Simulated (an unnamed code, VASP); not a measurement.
# Two plane-wave programs on H4BrN

Contents of INCAR:

```
SYSTEM = H4BrN
PREC = Accurate
ENCUT = 520
EDIFF = 1E-7
ISMEAR = 0
SIGMA = 0.02
LREAL = .False.
LASPH = .True.
NELM = 100
ALGO = Normal
ISIF = 2
LWAVE = .False.
LCHARG = .False.
GGA = PS
NBANDS = 17
```

File KPOINTS:

```
Automatic mesh
0
Gamma
  5 5 5
  0 0 0
```

The input POSCAR:

```
H4BrN
1.0
    4.0800000000      0.0000000000      0.0000000000
    0.0000000000      4.0800000000      0.0000000000
    0.0000000000      0.0000000000      4.0000000000
H Br N
4 1 1
Direct
    0.1480000000      0.1480000000      0.1480000000
    0.1480000000      0.8520000000      0.8520000000
    0.8520000000      0.8520000000      0.1480000000
    0.8520000000      0.1480000000      0.8520000000
    0.5000000000      0.5000000000      0.5000000000
    0.0000000000      0.0000000000      0.0000000000
```

Input for the unnamed code:

```yaml
crystal:
  lattice:
    - [4.08, 0.0, 0.0]
    - [0.0, 4.08, 0.0]
    - [0.0, 0.0, 4.0]
  atoms:
    - { symbol: H, position: [0.148, 0.148, 0.148] }
    - { symbol: H, position: [0.148, 0.852, 0.852] }
    - { symbol: H, position: [0.852, 0.852, 0.148] }
    - { symbol: H, position: [0.852, 0.148, 0.852] }
    - { symbol: Br, position: [0.5, 0.5, 0.5] }
    - { symbol: "N", position: [0.0, 0.0, 0.0] }
basis:
  ecutwfc: 520.0
kpoints:
  mp_grid:
    grid: [5, 5, 5]
hamiltonian:
  xc: pbesol
scf:
  occupations:
    method: gaussian
    width: 0.02
output:
  stress: true
```

Alike in both runs: task single point; functional PBEsol; k mesh 5 × 5 × 5; occupations gaussian, width 0.02 eV; no spin polarisation.

|  | VASP | unnamed code |
| --- | --- | --- |
| version | VASP 6.6.1 | unnamed code |
| potentials or method | VASP PAW PBE potentials, release 64 (H, Br, N), cutoff 520 eV | plane waves, PAW |
| valence electrons in the cell | 16 | 16 |

```tsv
	VASP	unnamed code	unnamed code less VASP
pressure (GPa)	-0.4	-0.4	+0.07
traceless stress, the component that is largest in VASP (GPa)	0.58	0.59	+0.002
```

VASP's potentials were made for PBE, not for PBEsol.
